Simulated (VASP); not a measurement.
A run of VASP 6.6.1 is set up as follows.

The input INCAR:

```
  PREC = Accurate
  ENCUT = 520
  EDIFF = 1E-7
  ISMEAR = -1
  SIGMA = 0.05
  LREAL = False
  LASPH = True
  NELM = 60
  ALGO = Normal
  ISIF = 2
  LWAVE = False
  LCHARG = False
  GGA = PE
  NBANDS = 16
```

File KPOINTS:

```
regular mesh
0
Gamma
  9 9 8
```

Contents of POSCAR:

```
TiBeB
1.0
    3.2782368260      0.0000000000      0.0000000000
   -1.6391184130      2.8390363709      0.0000000000
    0.0000000000      0.0000000000      3.1429130000
Ti B Be
1 1 1
Direct
    0.0091220000      0.0153200000      0.0061320000
    0.6574760000      0.3203820000      0.4932360000
    0.3420770000      0.6727210000      0.4925930000
```

Potentials or basis: VASP PAW PBE potentials, release 64 (Ti_sv, B, Be).

The run is started by

```sh
$ cat potpaw_PBE.64/Ti_sv/POTCAR potpaw_PBE.64/B/POTCAR potpaw_PBE.64/Be/POTCAR > POTCAR
$ mpirun -np 1 vasp_std > vasp.out
```

What does it give for the largest force?

0.933 eV/Å.

What does it give for the pressure?

0.7 GPa.

Forces in eV/Å, atoms in the order of the input:
```
Ti   0.010 -0.529 -0.339
B    0.281  0.887  0.066
Be  -0.290 -0.358  0.273
```

Time and hardware: the PBE single point behind this (3 atoms in its input) took 1.9 min on one MPI rank of Intel Xeon Platinum 8488C (Sapphire Rapids). The host was shared with other jobs.
